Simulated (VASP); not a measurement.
# LiBe (Pm-3m) in VASP: notebook

The runs below take LiBe through single point, with LDA, PBE.

All numbers are computed with VASP 6.6.1; they aren't measurements. Logs are shortened: lines on timing, memory, paths and dates and some standing lists are left out, and cuts for length are marked.

**1. The crystal as given**

The structure is cubic, space group Pm-3m (No. 221). Conventional cell: a = 2.811 Å, b = 2.811 Å, c = 2.811 Å, α = 90.00°, β = 90.00°, γ = 90.00°. Be (site symmetry m-3m) is surrounded by 8 Li at 2.43 Å. Around Li (site symmetry m-3m) lie 8 Be at 2.43 Å.

The cell comes from a database or a generator and needn't be the stable form of this composition.

**2. Single point, LDA**

Contents of INCAR:

```
ALGO = Fast
EDIFF = 1E-7
ENCUT = 520
ISIF = 2
ISMEAR = 0
LASPH = True
LCHARG = True
LELF = True
LREAL = False
LVHAR = True
LWAVE = False
NBANDS = 10
NELM = 100
PREC = Accurate
SIGMA = 0.02
```

Contents of KPOINTS:

```
k-points
0
Gamma
  9 9 9
```

Contents of POSCAR:

```
LiBe
1.0
    2.8111530000      0.0000000000      0.0000000000
    0.0000000000      2.8111530000      0.0000000000
    0.0000000000      0.0000000000      2.8111530000
Be Li
1 1
Direct
    0.5000000000      0.5000000000      0.5000000000
    0.0000000000      0.0000000000      0.0000000000
```

Potentials or basis: VASP PAW LDA potentials, release 64 (Be, Li_sv).

Launch:

```
$ cat potpaw_LDA.64/Be/POTCAR potpaw_LDA.64/Li_sv/POTCAR > POTCAR
$ mpirun -np 1 vasp_std > vasp.out
```

OUTCAR:

```text
EDIFF = 1E-7
   ENCUT = 520
   ISIF = 2
   ISMEAR = 0
   LASPH = True
   LREAL = False
   NELM = 100
   PREC = Accurate

 ion  position               nearest neighbor table
   1  0.500  0.500  0.500-   2 2.43   2 2.43   2 2.43   2 2.43   2 2.43   2 2.43   2 2.43   2 2.43

   2  0.000  0.000  0.000-   1 2.43   1 2.43   1 2.43   1 2.43   1 2.43   1 2.43   1 2.43   1 2.43

  LATTYP: Found a simple cubic cell.
 ALAT       =     2.8111530000

  Lattice vectors:

 A1 = (   2.8111530000,   0.0000000000,   0.0000000000)
 A2 = (   0.0000000000,   2.8111530000,   0.0000000000)
 A3 = (   0.0000000000,   0.0000000000,   2.8111530000)

Analysis of symmetry for initial positions (statically):
=====================================================================
 Subroutine PRICEL returns:
 Original cell was already a primitive cell.

 Routine SETGRP: Setting up the symmetry group for a
 simple cubic supercell.

 Subroutine GETGRP returns: Found 48 space group operations
 (whereof 48 operations were pure point group operations)
 out of a pool of 48 trial point group operations.

The static configuration has the point symmetry O_h .

Analysis of symmetry for dynamics (positions and initial velocities):
=====================================================================
 Subroutine PRICEL returns:
 Original cell was already a primitive cell.

 Routine SETGRP: Setting up the symmetry group for a
 simple cubic supercell.

 Subroutine GETGRP returns: Found 48 space group operations
 (whereof 48 operations were pure point group operations)
 out of a pool of 48 trial point group operations.

The dynamic configuration has the point symmetry O_h .

 Subroutine INISYM returns: Found 48 space group operations
 (whereof 48 operations are pure point group operations),
 and found     1 'primitive' translations

----------------------------------------------------------------------------------------

                                     Primitive cell

  volume of cell :      22.2154

  direct lattice vectors                    reciprocal lattice vectors
     2.811153000  0.000000000  0.000000000     0.355725925  0.000000000  0.000000000
     0.000000000  2.811153000  0.000000000     0.000000000  0.355725925  0.000000000
     0.000000000  0.000000000  2.811153000     0.000000000  0.000000000  0.355725925

  length of vectors
     2.811153000  2.811153000  2.811153000     0.355725925  0.355725925  0.355725925

  position of ions in fractional coordinates (direct lattice)
     0.500000000  0.500000000  0.500000000
     0.000000000  0.000000000  0.000000000

  ion indices of the primitive-cell ions
   primitive index   ion index
                 1           1
                 2           2

----------------------------------------------------------------------------------------

 KPOINTS: k-points

Automatic generation of k-mesh.
 Grid dimensions read from file:
 generate k-points for:    9    9    9

 Generating k-lattice:

  Cartesian coordinates                     Fractional coordinates (reciprocal lattice)
     0.039525103  0.000000000  0.000000000     0.111111111  0.000000000  0.000000000
     0.000000000  0.039525103  0.000000000     0.000000000  0.111111111  0.000000000
     0.000000000  0.000000000  0.039525103     0.000000000  0.000000000  0.111111111

  Length of vectors
     0.039525103  0.039525103  0.039525103

  Shift w.r.t. Gamma in fractional coordinates (k-lattice)
     0.000000000  0.000000000  0.000000000

 Subroutine IBZKPT returns following result:
 ===========================================

 Found     35 irreducible k-points:

 Following reciprocal coordinates:
            Coordinates               Weight
  0.000000  0.000000  0.000000      1.000000
  0.111111  0.000000  0.000000      6.000000
  0.222222  0.000000  0.000000      6.000000
  0.333333  0.000000  0.000000      6.000000
  0.444444  0.000000  0.000000      6.000000
  0.111111  0.111111  0.000000     12.000000
[... 16 lines left out ...]
  0.333333  0.333333  0.111111     24.000000
  0.444444  0.333333  0.111111     48.000000
 [... further k-points ...]
   k-points           NKPTS =     35   k-points in BZ     NKDIM =     35   number of bands    NBANDS=     10
   number of dos      NEDOS =    301   number of ions     NIONS =      2
   total plane-waves  NPLWV =  13824
   dimension x,y,z NGX =    24 NGY =   24 NGZ =   24
   dimension x,y,z NGXF=    48 NGYF=   48 NGZF=   48
   ions per type =               1   1
   NGX,Y,Z   is equivalent  to a cutoff of  14.19, 14.19, 14.19 a.u.
   NGXF,Y,Z  is equivalent  to a cutoff of  28.39, 28.39, 28.39 a.u.
 SYSTEM =  unknown system
   PREC   = accura    normal or accurate (medium, high low for compatibility)
   ISTART =      0    job   : 0-new  1-cont  2-samecut
   ICHARG =      2    charge: 1-file 2-atom 10-const
   ISPIN  =      1    spin polarized calculation?
   LNONCOLLINEAR =      F non collinear calculations
   LSORBIT =      F    spin-orbit coupling
   LASPH  =      T    aspherical Exc in radial PAW
   ENCUT  =  520.0 eV  38.22 Ry    6.18 a.u.   5.23  5.23  5.23*2*pi/ulx,y,z
   NELM   =    100;   NELMIN=  2; NELMDL= -5     # of ELM steps
   EDIFF  = 0.1E-06   stopping-criterion for ELM
   LREAL  =      F    real-space projection
   EDIFFG = 0.1E-05   stopping-criterion for IOM
   NSW    =      0    number of steps for IOM
   IBRION =     -1    ionic relax: 0-MD 1-quasi-New 2-CG
   NFREE  =      0    steps in history (QN), initial steepest desc. (CG)
   ISIF   =      2    stress and relaxation
   ISYM   =      2    0-nonsym 1-usesym 2-fastsym
   POTIM  = 0.5000    time-step for ionic-motion
   TEBEG  =    0.0;   TEEND  =   0.0 temperature during run
   PSTRESS=    0.0 pullay stress
   NELECT =       5.0000    total number of electrons
   NUPDOWN=      -1.0000    fix difference up-down
   EMIN   =  10.00;   EMAX   =-10.00  energy-range for DOS
   EFERMI =   0.00;   METHOD = LEGACY
   ISMEAR =     0;   SIGMA  =   0.02  broadening in eV -4-tet -1-fermi 0-gaus
   EFERMI_NEDOS =   21; number of points for ismear=-14 and -15
   IALGO  =     68    algorithm
   IMIX   =      4    mixing-type and parameters
     AMIX     =   0.40;   BMIX     =  1.00
     AMIX_MAG =   1.60;   BMIX_MAG =  1.00
  volume/ion in A,a.u.               =      11.11        74.96
  Fermi-wavevector in a.u.,A,eV,Ry     =   0.995819  1.881825 13.492288  0.991655
  Thomas-Fermi vector in A             =   2.127865
   LORBIT       =      0    0 simple, 1 ext, 2 COOP (PROOUT), +10 PAW based schemes
   GGA     = CA    functional components
   LHFCALC =     F    Hartree Fock is set to
   AEXX    =    0.0000 exact exchange contribution
   IVDW    =     0    specifies the selected vdW correction
   LEPSILON=     F    determine dielectric tensor
   LRPA    =     F    only Hartree local field effects (RPA)
 non-spin polarized calculation
 RMM-DIIS sequential band-by-band and
 Gauss-broadening in eV      SIGMA  =   0.02
  energy-cutoff  :      520.00
  volume of cell :       22.22
 maximum number of plane-waves:       619
 NGX is ok and might be reduce to    24
   NGX = 11   NGY = 11   NGZ = 11

 number of electron       5.0000006 magnetization

 Free energy of the ion-electron system (eV)
  ---------------------------------------------------
  ext. energy  EPLUGINS =         0.00000000
  ---------------------------------------------------
  free energy    TOTEN  =        -5.50970214 eV

  energy without entropy =       -5.50922053  energy(sigma->0) =       -5.50946133

 E-fermi :   2.8798     XC(G=0):  -9.2470

 val. band max:        2.8660322299   @ k =   0.3333   0.1111   0.1111
 cond. band min:       2.8924301083   @ k =   0.4444   0.4444   0.3333
 fundamental gap:      0.0263978784
 Fermi energy:         2.8797941948

 k-point     1 :       0.0000    0.0000    0.0000
  band No.  band energies     occupation
      1     -40.9693      2.00000
      2      -3.5769      2.00000
      3       8.8764      0.00000
      4       8.8764      0.00000
      5       8.8764      0.00000
      6      13.6234      0.00000
      7      13.6234      0.00000
      8      21.4531      0.00000
      9      22.1919      0.00000
     10      22.1919      0.00000

 k-point     2 :       0.1111    0.0000    0.0000
  band No.  band energies     occupation
      1     -40.9667      2.00000
      2      -3.4223      2.00000
      3       7.2995      0.00000
      4       9.0765      0.00000
      5       9.0765      0.00000
      6      13.8558      0.00000
      7      15.4917      0.00000
      8      21.4309      0.00000
      9      21.4415      0.00000
     10      21.4468      0.00000

 k-point     3 :       0.2222    0.0000    0.0000
  band No.  band energies     occupation
      1     -40.9602      2.00000
      2      -2.9580      2.00000
      3       4.8574      0.00000
      4       9.6611      0.00000
      5       9.6611      0.00000
      6      14.5514      0.00000
      7      18.1994      0.00000
      8      19.5601      0.00000
      9      19.5601      0.00000
     10      21.5229      0.00000

 k-point     4 :       0.3333    0.0000    0.0000
  band No.  band energies     occupation
      1     -40.9529      2.00000
      2      -2.1908      2.00000
      3       2.6523      2.00000
      4      10.5570      0.00000
      5      10.5570      0.00000
      6      15.7008      0.00000
      7      17.4418      0.00000
      8      17.4418      0.00000
      9      18.9913      0.00000
     10      21.1991      0.00000

 k-point     5 :       0.4444    0.0000    0.0000
  band No.  band energies     occupation
      1     -40.9481      2.00000
      2      -1.2230      2.00000
      3       0.9481      2.00000
      4      11.4649      0.00000
      5      11.4649      0.00000
      6      15.8439      0.00000
      7      15.8439      0.00000
      8      17.2281      0.00000
      9      18.9415      0.00000
     10      19.7046      0.00000

 k-point     6 :       0.1111    0.1111    0.0000
  band No.  band energies     occupation
      1     -40.9641      2.00000
      2      -3.2670      2.00000
      3       6.9418      0.00000
      4       8.1619      0.00000
      5       9.2750      0.00000
      6      14.9630      0.00000
      7      16.3695      0.00000
      8      20.4185      0.00000
      9      20.9630      0.00000
     10      21.4192      0.00000
[... 183 lines left out ...]
 k-point    21 :       0.3333    0.2222    0.1111
  band No.  band energies     occupation
      1     -40.9420      2.00000
      2      -1.3891      2.00000
      3       3.1047      0.00000
      4       7.1506      0.00000
      5      10.5601      0.00000
      6      13.5386      0.00000
      7      16.8632      0.00000
      8      18.4833      0.00000
      9      19.7178      0.00000
     10      21.6583      0.00000

 k-point    22 :       0.4444    0.2222    0.1111
  band No.  band energies     occupation
      1     -40.9373      2.00000
      2      -0.3807      2.00000
      3       1.5090      2.00000
      4       8.0454      0.00000
      5      11.2184      0.00000
      6      11.8365      0.00000
      7      15.7120      0.00000
      8      18.4247      0.00000
      9      19.9309      0.00000
     10      22.2889      0.00000

 k-point    23 :       0.3333    0.3333    0.1111
  band No.  band energies     occupation
      1     -40.9351      2.00000
      2      -0.6031      2.00000
      3       2.9298      0.00040
      4       6.0669      0.00000
      5      11.0127      0.00000
      6      11.7528      0.00000
      7      17.1031      0.00000
      8      17.2059      0.00000
      9      19.3682      0.00000
     10      23.4364      0.00000

 k-point    24 :       0.4444    0.3333    0.1111
  band No.  band energies     occupation
      1     -40.9305      2.00000
      2       0.4170      2.00000
      3       1.9175      2.00000
      4       6.1219      0.00000
      5      10.0791      0.00000
      6      11.9471      0.00000
      7      16.0920      0.00000
      8      17.3244      0.00000
      9      19.2120      0.00000
     10      24.0557      0.00000

 [... further k-points ...]

------------------------ aborting loop because EDIFF is reached ----------------------------------------

  FORCE on cell =-STRESS in cart. coord.  units (eV):
  Direction    XX          YY          ZZ          XY          YZ          ZX
  --------------------------------------------------------------------------------------
  -------------------------------------------------------------------------------------
  Total       -0.3634823     -0.3634823     -0.3634823      0.0000000     -0.0000000      0.0000000
  in kB      -26.2144311    -26.2144311    -26.2144311      0.0000000     -0.0000000      0.0000000
  external PRESSURE =     -26.2144311 kB  Pullay stress =       0.0000000 kB

 VOLUME and BASIS-vectors are now :
 -----------------------------------------------------------------------------
  energy-cutoff  :      520.00
  volume of cell :       22.22
      direct lattice vectors                 reciprocal lattice vectors
     2.811153000  0.000000000  0.000000000     0.355725925  0.000000000  0.000000000
     0.000000000  2.811153000  0.000000000     0.000000000  0.355725925  0.000000000
     0.000000000  0.000000000  2.811153000     0.000000000  0.000000000  0.355725925

 POSITION                                       TOTAL-FORCE (eV/Angst)
 -----------------------------------------------------------------------------------
      1.40558      1.40558      1.40558         0.000000      0.000000      0.000000
      0.00000      0.00000      0.00000         0.000000      0.000000      0.000000
 -----------------------------------------------------------------------------------
    total drift:                               -0.000000      0.000000      0.000000

  FREE ENERGIE OF THE ION-ELECTRON SYSTEM (eV)
  ---------------------------------------------------
  free  energy   TOTEN  =        -5.5097021393 eV

  energy  without entropy=       -5.5092205286  energy(sigma->0) =       -5.50946133
```

It took 7 s on 1 thread of Intel Xeon 6975P-C (Granite Rapids), shared host; peak memory 0.12 GiB.

Results:

```
Free energy            : -5.5097 eV
Band gap on the k mesh : none (metal or under the smearing width)
```

Caveat: the cutoff is under 1.25 times the usual one of these potentials, so pressure, stress and relaxed cells hold a basis-set (Pulay) error.

**3. Single point, PBE**

This run uses another cell than the first one, of 8.62 Å³/atom, 0.776 times its volume.

Contents of INCAR:

```
SYSTEM = LiBe
PREC = Accurate
ENCUT = 520
EDIFF = 1E-6
ISMEAR = -1
SIGMA = 0.05
LREAL = .FALSE.
LASPH = .TRUE.
NELM = 100
ALGO = Fast
ISIF = 2
LWAVE = .FALSE.
LCHARG = .FALSE.
GGA = PE
NBANDS = 10
```

Contents of KPOINTS:

```
Automatic mesh
0
G
  9 9 9
  0 0 0
```

Contents of POSCAR:

```
LiBe
1.0
    2.5829064070      0.0000000000      0.0000000000
    0.0000000000      2.5829064070      0.0000000000
    0.0000000000      0.0000000000      2.5829064070
Be Li
1 1
Direct
    0.5000000000      0.5000000000      0.5000000000
    0.0000000000      0.0000000000      0.0000000000
```

Potentials or basis: VASP PAW PBE potentials, release 64 (Be, Li_sv).

Launch:

```
$ cat potpaw_PBE.64/Be/POTCAR potpaw_PBE.64/Li_sv/POTCAR > POTCAR
$ mpirun -np 1 vasp_std > vasp.out
```

Wall time 4.8 s (1 thread of Intel Xeon 6975P-C, shared host); peak memory 0.12 GiB.

The run converged. Its results:

```yaml
Free_energy: -4.6479 eV
Band_gap_on_the_k_mesh: none (metal or under the smearing width)
```

Levels at points of the mesh, in eV from the Fermi level:
```tsv
k point	band 1	band 2	band 3	band 4	band 5	band 6	band 7
(0.00, 0.00, 0.00)	-44.44	-7.09	7.37	7.37	7.37	12.24	12.24
```

Caveat: the cutoff is under 1.25 times the usual one of these potentials, so pressure, stress and relaxed cells hold a basis-set (Pulay) error.

**4. Single point, PBE**

This run uses another cell than the first one, of 7.95 Å³/atom, 0.716 times its volume.

Contents of INCAR:

```
PREC = Accurate
ENCUT = 520
EDIFF = 1E-6
ISMEAR = -1
SIGMA = 0.05
LREAL = False
LASPH = True
NELM = 80
ALGO = Normal
ISIF = 2
LWAVE = False
LCHARG = True
GGA = PE
LELF = True
LVHAR = True
NBANDS = 10
```

Contents of KPOINTS:

```
regular mesh
0
Gamma
  9 9 9
```

Contents of POSCAR:

```
LiBe
1.0
    2.5147793756      0.0000000000      0.0000000000
    0.0000000000      2.5147793756      0.0000000000
    0.0000000000      0.0000000000      2.5147793756
Be Li
1 1
Direct
    0.5000000000      0.5000000000      0.5000000000
    0.0000000000      0.0000000000      0.0000000000
```

Launch:

```
$ cat potpaw_PBE.64/Be/POTCAR potpaw_PBE.64/Li_sv/POTCAR > POTCAR
$ mpirun -np 1 vasp_std > vasp.out
```

Run time: 3.8 s. Hardware: 1 thread of Intel Xeon 6975P-C, shared host; peak memory 0.12 GiB.

The run converged. Its results:

| Quantity | Value |
| --- | --- |
| Free energy | -4.4391 eV |
| Band gap on the k mesh | none (metal or under the smearing width) |

Levels at points of the mesh, in eV from the Fermi level:
| k point | band 1 | band 2 | band 3 | band 4 | band 5 |
| --- | --- | --- | --- | --- | --- |
| (0.00, 0.00, 0.00) | -44.39 | -7.23 | 7.81 | 7.81 | 7.81 |

Caveat: the cutoff is under 1.25 times the usual one of these potentials, so pressure, stress and relaxed cells hold a basis-set (Pulay) error; the pressure on the cell as given is tens of GPa.

**5. Single point, PBE**

This run uses another cell than the first one, of 9.57 Å³/atom, 0.861 times its volume.

Contents of INCAR:

```
PREC = Accurate
ENCUT = 520
EDIFF = 1E-7
ISMEAR = -1
SIGMA = 0.05
LREAL = False
LASPH = True
NELM = 100
ALGO = Fast
ISIF = 2
LWAVE = False
LCHARG = False
GGA = PE
NBANDS = 10
```

Contents of KPOINTS:

```
Automatic mesh
0
Gamma
  9 9 9
```

Contents of POSCAR:

```
LiBe
1.0
    2.6745995984      0.0000000000      0.0000000000
    0.0000000000      2.6745995984      0.0000000000
    0.0000000000      0.0000000000      2.6745995984
Be Li
1 1
Direct
    0.5000000000      0.5000000000      0.5000000000
    0.0000000000      0.0000000000      0.0000000000
```

Launch:

```
$ cat potpaw_PBE.64/Be/POTCAR potpaw_PBE.64/Li_sv/POTCAR > POTCAR
$ mpirun -np 1 vasp_std > vasp.out
```

Wall time 5.3 s (1 thread of Intel Xeon 6975P-C, shared host); peak memory 0.12 GiB.

It converged, with:

* Free energy: -4.8253 eV
* Band gap on the k mesh: none (metal or under the smearing width)

Levels at points of the mesh, in eV from the Fermi level:
| k point | band 1 | band 2 | band 3 | band 4 | band 5 |
| --- | --- | --- | --- | --- | --- |
| (0.00, 0.00, 0.00) | -44.52 | -6.89 | 6.83 | 6.83 | 6.83 |

Caveat: the cutoff is under 1.25 times the usual one of these potentials, so pressure, stress and relaxed cells hold a basis-set (Pulay) error.

**6. Overview**

| level | potentials or basis | cell | smearing | gap on the mesh (eV) |
| --- | --- | --- | --- | --- |
| LDA | VASP PAW LDA potentials, release 64 (Be, Li_sv) | Pm-3m, 11.11 Å³/atom | gaussian 0.02 eV | none |
| PBE | VASP PAW PBE potentials, release 64 (Be, Li_sv) | Pm-3m, 8.62 Å³/atom | fermi-dirac 0.05 eV | none |
| PBE | VASP PAW PBE potentials, release 64 (Be, Li_sv) | Pm-3m, 7.95 Å³/atom | fermi-dirac 0.05 eV | none |
| PBE | VASP PAW PBE potentials, release 64 (Be, Li_sv) | Pm-3m, 9.57 Å³/atom | fermi-dirac 0.05 eV | none |

Alike in all rows: task single point; no spin polarisation; k mesh 9 × 9 × 9; cutoff (eV) 520.

Caveats: the cutoff is under 1.25 times the usual one of these potentials, so pressure, stress and relaxed cells hold a basis-set (Pulay) error; the pressure on the cell as given is tens of GPa (some runs).

Total energies depend on the potentials used, so only differences within one code and one set of settings carry meaning.
